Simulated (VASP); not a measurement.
# LiPb (R-3m) in VASP: notebook, part 2 of 2

VASP 6.6.1. Earlier steps stand in the parts before.

## Step 3: Single point, r2SCAN

Contents of POSCAR:

```
LiPb
1.0
    2.3464736052      1.3547371676      2.3292561428
   -2.3464736052      1.3547371676      2.3292561428
    0.0000000000     -2.7094743352      2.3292561428
Li Pb
1 1
Direct
    0.5000000000      0.5000000000      0.5000000000
    0.0000000000      0.0000000000      0.0000000000
```

Contents of INCAR.step1:

```
ALGO = Normal
EDIFF = 1E-4
ENCUT = 520
GGA = PE
ISMEAR = 0
LASPH = True
LCHARG = False
LREAL = False
LWAVE = True
NBANDS = 16
NELM = 60
PREC = Accurate
SIGMA = 0.15
```

Contents of INCAR.step2:

```
ALGO = Normal
EDIFF = 1E-7
ENCUT = 520
ISIF = 2
ISMEAR = 0
ISTART = 1
LASPH = True
LCHARG = False
LMIXTAU = True
LREAL = False
LWAVE = False
METAGGA = R2SCAN
NBANDS = 16
NELM = 60
PREC = Accurate
SIGMA = 0.15
```

Contents of KPOINTS:

```
k-points
0
Gamma
  18 18 18
```

Potentials or basis: VASP PAW PBE potentials, release 64 (Li_sv, Pb_d).

Started as:

```bash
> cat potpaw_PBE.64/Li_sv/POTCAR potpaw_PBE.64/Pb_d/POTCAR > POTCAR
> cp INCAR.step1 INCAR
> mpirun -np 1 vasp_std > vasp.out
> cp INCAR.step2 INCAR
> mpirun -np 1 vasp_std > vasp.out
```

OUTCAR:

```text
EDIFF = 1E-7
   ENCUT = 520
   ISIF = 2
   ISMEAR = 0
   ISTART = 1
   LASPH = True
   LREAL = False
   METAGGA = R2SCAN
   NELM = 60
   PREC = Accurate

 ion  position               nearest neighbor table
   1  0.500  0.500  0.500-   2 2.95   2 2.95   2 2.95   2 2.95   2 2.95   2 2.95
   2  0.000  0.000  0.000-   1 2.95   1 2.95   1 2.95   1 2.95   1 2.95   1 2.95

  LATTYP: Found a trigonal (rhomboedric) cell.
 ALAT       =     3.5730498670
 COS(alpha) =     0.1374521690

  Lattice vectors:

 A1 = (   2.3464736052,   1.3547371676,   2.3292561428)
 A2 = (  -2.3464736052,   1.3547371676,   2.3292561428)
 A3 = (   0.0000000000,  -2.7094743352,   2.3292561428)

Analysis of symmetry for initial positions (statically):
=====================================================================
 Subroutine PRICEL returns:
 Original cell was already a primitive cell.

 Routine SETGRP: Setting up the symmetry group for a
 trigonal (rhombohedral) supercell.

 Subroutine GETGRP returns: Found 12 space group operations
 (whereof 12 operations were pure point group operations)
 out of a pool of 12 trial point group operations.

The static configuration has the point symmetry D_3d.

Analysis of symmetry for dynamics (positions and initial velocities):
=====================================================================
 Subroutine PRICEL returns:
 Original cell was already a primitive cell.

 Routine SETGRP: Setting up the symmetry group for a
 trigonal (rhombohedral) supercell.

 Subroutine GETGRP returns: Found 12 space group operations
 (whereof 12 operations were pure point group operations)
 out of a pool of 12 trial point group operations.

The dynamic configuration has the point symmetry D_3d.

 Subroutine INISYM returns: Found 12 space group operations
 (whereof 12 operations are pure point group operations),
[... 106 lines left out ...]
   PSTRESS=    0.0 pullay stress
   NELECT =      17.0000    total number of electrons
   NUPDOWN=      -1.0000    fix difference up-down
   EMIN   =  10.00;   EMAX   =-10.00  energy-range for DOS
   EFERMI =   0.00;   METHOD = LEGACY
   ISMEAR =     0;   SIGMA  =   0.15  broadening in eV -4-tet -1-fermi 0-gaus
   EFERMI_NEDOS =   21; number of points for ismear=-14 and -15
   IALGO  =     38    algorithm
   IMIX   =      4    mixing-type and parameters
     AMIX     =   0.40;   BMIX     =  1.00
     AMIX_MAG =   1.60;   BMIX_MAG =  1.00
  volume/ion in A,a.u.               =      22.21       149.90
  Fermi-wavevector in a.u.,A,eV,Ry     =   1.188533  2.246002 19.219749  1.412612
  Thomas-Fermi vector in A             =   2.324661
   LORBIT       =      0    0 simple, 1 ext, 2 COOP (PROOUT), +10 PAW based schemes
   METAGGA = R2SCAN    functional components
   LHFCALC =     F    Hartree Fock is set to
   AEXX    =    0.0000 exact exchange contribution
   IVDW    =     0    specifies the selected vdW correction
   LEPSILON=     F    determine dielectric tensor
   LRPA    =     F    only Hartree local field effects (RPA)
 non-spin polarized calculation
 Gauss-broadening in eV      SIGMA  =   0.15
  energy-cutoff  :      520.00
  volume of cell :       44.43
 maximum number of plane-waves:      1216
   NGX = 13   NGY = 13   NGZ = 13

 number of electron      17.0000016 magnetization

 Free energy of the ion-electron system (eV)
  ---------------------------------------------------
  ext. energy  EPLUGINS =         0.00000000
  ---------------------------------------------------
  free energy    TOTEN  =       -59.23590511 eV

  energy without entropy =      -59.22804645  energy(sigma->0) =      -59.23197578

 E-fermi :   5.4150     XC(G=0): -10.1658

 val. band max:        5.4148316781   @ k =   0.4444   0.2778   0.1111
 cond. band min:       5.4220542198   @ k =  -0.3333  -0.4444   0.2778
 fundamental gap:      0.0072225417
 Fermi energy:         5.4149928247

 k-point     1 :       0.0000    0.0000    0.0000
  band No.  band energies     occupation
      1     -42.9593      2.00000
      2     -12.0593      2.00000
      3     -12.0593      2.00000
      4     -11.8308      2.00000
      5     -11.8308      2.00000
      6     -11.8201      2.00000
[... 433 lines left out ...]
      3     -11.9718      2.00000
      4     -11.8596      2.00000
      5     -11.8516      2.00000
      6     -11.8256      2.00000
[... 8 lines left out ...]
     15      16.8465      0.00000
     16      18.5799      0.00000

 [... further k-points ...]
[... 5 lines left out ...]
  --------------------------------------------------------------------------------------
  -------------------------------------------------------------------------------------
  Total        0.5360745      0.5360745     -0.8739526      0.0000000     -0.0000000     -0.0000000
  in kB       19.3328789     19.3328789    -31.5180431      0.0000000     -0.0000000     -0.0000000
  external PRESSURE =       2.3825716 kB  Pullay stress =       0.0000000 kB

 VOLUME and BASIS-vectors are now :
 -----------------------------------------------------------------------------
  energy-cutoff  :      520.00
  volume of cell :       44.43
      direct lattice vectors                 reciprocal lattice vectors
     2.346473605  1.354737168  2.329256143     0.213085712  0.123025093  0.143107204
    -2.346473605  1.354737168  2.329256143    -0.213085712  0.123025093  0.143107204
     0.000000000 -2.709474335  2.329256143     0.000000000 -0.246050187  0.143107204

 POSITION                                       TOTAL-FORCE (eV/Angst)
 -----------------------------------------------------------------------------------
      0.00000      0.00000      3.49388         0.000000      0.000000     -0.000000
      0.00000      0.00000      0.00000        -0.000000      0.000000      0.000000
 -----------------------------------------------------------------------------------
    total drift:                               -0.000000     -0.000000      0.000000

  FREE ENERGIE OF THE ION-ELECTRON SYSTEM (eV)
  ---------------------------------------------------
  free  energy   TOTEN  =       -59.2359051086 eV

  energy  without entropy=      -59.2280464533  energy(sigma->0) =      -59.23197578
```

Run time: 26 min. Hardware: 1 thread of Intel Xeon Platinum 8259CL at 2.50GHz (Skylake/Cascade Lake), shared host; peak memory 0.48 GiB.

Results:

| Quantity | Value |
| --- | --- |
| Free energy | -59.2359 eV |
| Band gap on the k mesh | zero (an odd number of electrons rules out a gap without spin polarisation) |

Levels at points of the mesh, in eV from the Fermi level:
| k point | band 6 | band 7 | band 8 | band 9 | band 10 | band 11 | band 12 | band 13 |
| --- | --- | --- | --- | --- | --- | --- | --- | --- |
| (0.00, 0.00, 0.00) | -17.24 | -10.98 | 2.18 | 2.18 | 3.62 | 6.49 | 7.02 | 7.02 |
| (0.50, 0.00, 0.00) | -17.22 | -9.36 | -4.07 | 4.09 | 4.98 | 6.20 | 7.15 | 9.39 |
| (0.50, 0.50, 0.00) | -17.11 | -7.63 | -3.31 | -2.34 | 2.99 | 4.93 | 9.43 | 9.74 |
| (0.50, 0.50, 0.50) | -17.11 | -6.26 | -1.77 | -0.03 | -0.03 | 2.58 | 3.54 | 3.54 |

Caveat: the cutoff is under 1.25 times the usual one of these potentials, so pressure, stress and relaxed cells hold a basis-set (Pulay) error; the PAW data sets were made with another functional, which shifts forces and pressure a little; spin-orbit coupling is left out, which moves the levels of the heavy elements.

## Step 4: Single point, r2SCAN

Contents of POSCAR:

```
LiPb
1.0
    2.4532755034      1.4163992723      2.1308650759
   -2.4532755034      1.4163992723      2.1308650759
    0.0000000000     -2.8327985446      2.1308650759
Li Pb
1 1
Direct
    0.5000000000      0.5000000000      0.5000000000
    0.0000000000      0.0000000000      0.0000000000
```

Contents of INCAR.step1:

```
PREC = Accurate
ENCUT = 520
ISMEAR = 0
SIGMA = 0.15
LREAL = F
LASPH = T
NELM = 60
NBANDS = 16
GGA = PE
ALGO = Normal
EDIFF = 1E-4
LWAVE = T
LCHARG = F
```

Contents of INCAR.step2:

```
PREC = Accurate
ENCUT = 520
EDIFF = 1E-6
ISMEAR = 0
SIGMA = 0.15
LREAL = F
LASPH = T
NELM = 60
ALGO = Normal
ISIF = 2
LWAVE = F
LCHARG = F
METAGGA = R2SCAN
LMIXTAU = T
NBANDS = 16
ISTART = 1
```

Contents of KPOINTS:

```
Automatic mesh
0
Gamma
  18 18 18
```

Started as:

```bash
> cat potpaw_PBE.64/Li_sv/POTCAR potpaw_PBE.64/Pb_d/POTCAR > POTCAR
> cp INCAR.step1 INCAR
> mpirun -np 1 vasp_std > vasp.out
> cp INCAR.step2 INCAR
> mpirun -np 1 vasp_std > vasp.out
```

It took 13 min on 1 thread of Intel Xeon Platinum 8488C (Sapphire Rapids), shared host; peak memory 0.47 GiB.

It converged, with:

- Free energy: -59.3220 eV
- Band gap on the k mesh: zero (an odd number of electrons rules out a gap without spin polarisation)

Levels at points of the mesh, in eV from the Fermi level:
```csv
k point,band 6,band 7,band 8,band 9,band 10,band 11,band 12,band 13
"(0.00, 0.00, 0.00)",-17.23,-11.06,2.28,2.28,2.78,6.31,6.79,6.79
"(0.50, 0.00, 0.00)",-17.23,-9.43,-4.20,4.60,4.90,6.53,7.80,8.31
"(0.50, 0.50, 0.00)",-17.10,-7.61,-3.11,-2.81,2.69,6.50,9.12,9.89
"(0.50, 0.50, 0.50)",-17.10,-5.93,-1.09,-0.57,-0.57,2.57,3.01,3.01
```

Caveat: the cutoff is under 1.25 times the usual one of these potentials, so pressure, stress and relaxed cells hold a basis-set (Pulay) error; the PAW data sets were made with another functional, which shifts forces and pressure a little; spin-orbit coupling is left out, which moves the levels of the heavy elements.

## Step 5: Summary

| cell | gap on the mesh (eV) |
| --- | --- |
| a = 3.559 Å, angles 95.4°, 2 atoms | none |
| a = 3.573 Å, angles 82.1°, 2 atoms | none |
| a = 3.545 Å, angles 87.6°, 2 atoms | none |

Alike in all rows: task single point; level r2SCAN; potentials or basis VASP PAW PBE potentials, release 64 (Li_sv, Pb_d); no spin polarisation; k mesh 18 × 18 × 18; cutoff (eV) 520; smearing gaussian 0.15 eV.

Caveats: the cutoff is under 1.25 times the usual one of these potentials, so pressure, stress and relaxed cells hold a basis-set (Pulay) error; the PAW data sets were made with another functional, which shifts forces and pressure a little; spin-orbit coupling is left out, which moves the levels of the heavy elements.

Total energies depend on the potentials used, so only differences within one code and one set of settings carry meaning.

The gap in the log of VASP goes by the Fermi energy; the results here count the filled bands.